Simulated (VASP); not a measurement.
# From VASP inputs to the unnamed code: Cs3Bi (strained database structure)

INCAR

```
LCHARG = .FALSE.
NELM = 120
LWAVE = .FALSE.
ISMEAR = -1
PREC = Accurate
LREAL = .FALSE.
GGA = PE
ISIF = 2
SIGMA = 0.02
IBRION = -1
NBANDS = 29
ENCUT = 520
LASPH = .TRUE.
NSW = 0
EDIFF = 1E-7
```

KPOINTS

```
KPOINTS created by Atomic Simulation Environment
0
Gamma
6 6 6
0 0 0
```

KPOINTS_OPT

```
special points
7
Reciprocal
0.0000000000 0.0000000000 0.0000000000 1
0.5000000000 0.0000000000 0.5000000000 1
0.6250000000 0.2500000000 0.6250000000 1
0.3750000000 0.3750000000 0.7500000000 1
0.5000000000 0.5000000000 0.5000000000 1
0.5000000000 0.2500000000 0.7500000000 1
0.0000000000 0.5000000000 0.5000000000 1
```

POSCAR

```
Cs Bi
 1.0000000000000000
     0.0000000000000000    4.6804876889999996    4.6804876889999996
     4.9196606099000002    0.0000000000000000    4.6804876889999996
     4.9196606099000002    4.6804876889999996    0.0000000000000000
 Cs  Bi
   3   1
Cartesian
  2.4598303049500001  2.3402438444999998  2.3402438444999998
  7.3794909148500007  7.0207315334999993  7.0207315334999993
  4.9196606099000002  4.6804876889999996  4.6804876889999996
  0.0000000000000000  0.0000000000000000  0.0000000000000000
```

VASP ran with the recommended PBE PAW datasets (42 valence electrons in the cell).

Task: Write an unnamed-code input for this cell and level of theory.

Result: 

```yaml
crystal:
  lattice:
    - [0.0, 4.680487689, 4.680487689]
    - [4.9196606099, 0.0, 4.680487689]
    - [4.9196606099, 4.680487689, 0.0]
  atoms:
    - { symbol: Cs, position: [0.25, 0.25, 0.25] }
    - { symbol: Cs, position: [0.75, 0.75, 0.75] }
    - { symbol: Cs, position: [0.5, 0.5, 0.5] }
    - { symbol: Bi, position: [0.0, 0.0, 0.0] }
kpoints:
  mp_grid: { grid: [6, 6, 6] }
  band_path:
    path:
      - [0.0, 0.0, 0.0]
      - [0.5, 0.0, 0.5]
      - [0.625, 0.25, 0.625]
      - [0.375, 0.375, 0.75]
      - [0.5, 0.5, 0.5]
      - [0.5, 0.25, 0.75]
      - [0.0, 0.5, 0.5]
    npoints: 1
hamiltonian:
  xc: pbe
scf:
  occupations: { method: fermi_dirac, width: 0.02 }
  n_extra_bands: 5
output:
  forces: true
  stress: true
  eigenvalues: true
```

Other inputs would serve too.

```csv
,VASP,unnamed code
gap between bands v and c,0.16 eV,0.16 eV
least direct gap,0.50 eV,0.51 eV
pressure,0.0 GPa,0.0 GPa
```

The two codes use different PAW datasets and cutoffs. VASP's cell holds 42 valence electrons and the unnamed code's 42. The unnamed code's stress includes a Pulay correction; VASP's doesn't.

The PBE single point behind this (4 atoms in its input) took 4.6 min of wall time on one MPI rank of Intel Xeon Platinum 8488C. Command: `mpirun -np 1 vasp_std`. The host was shared, so the time is rough.
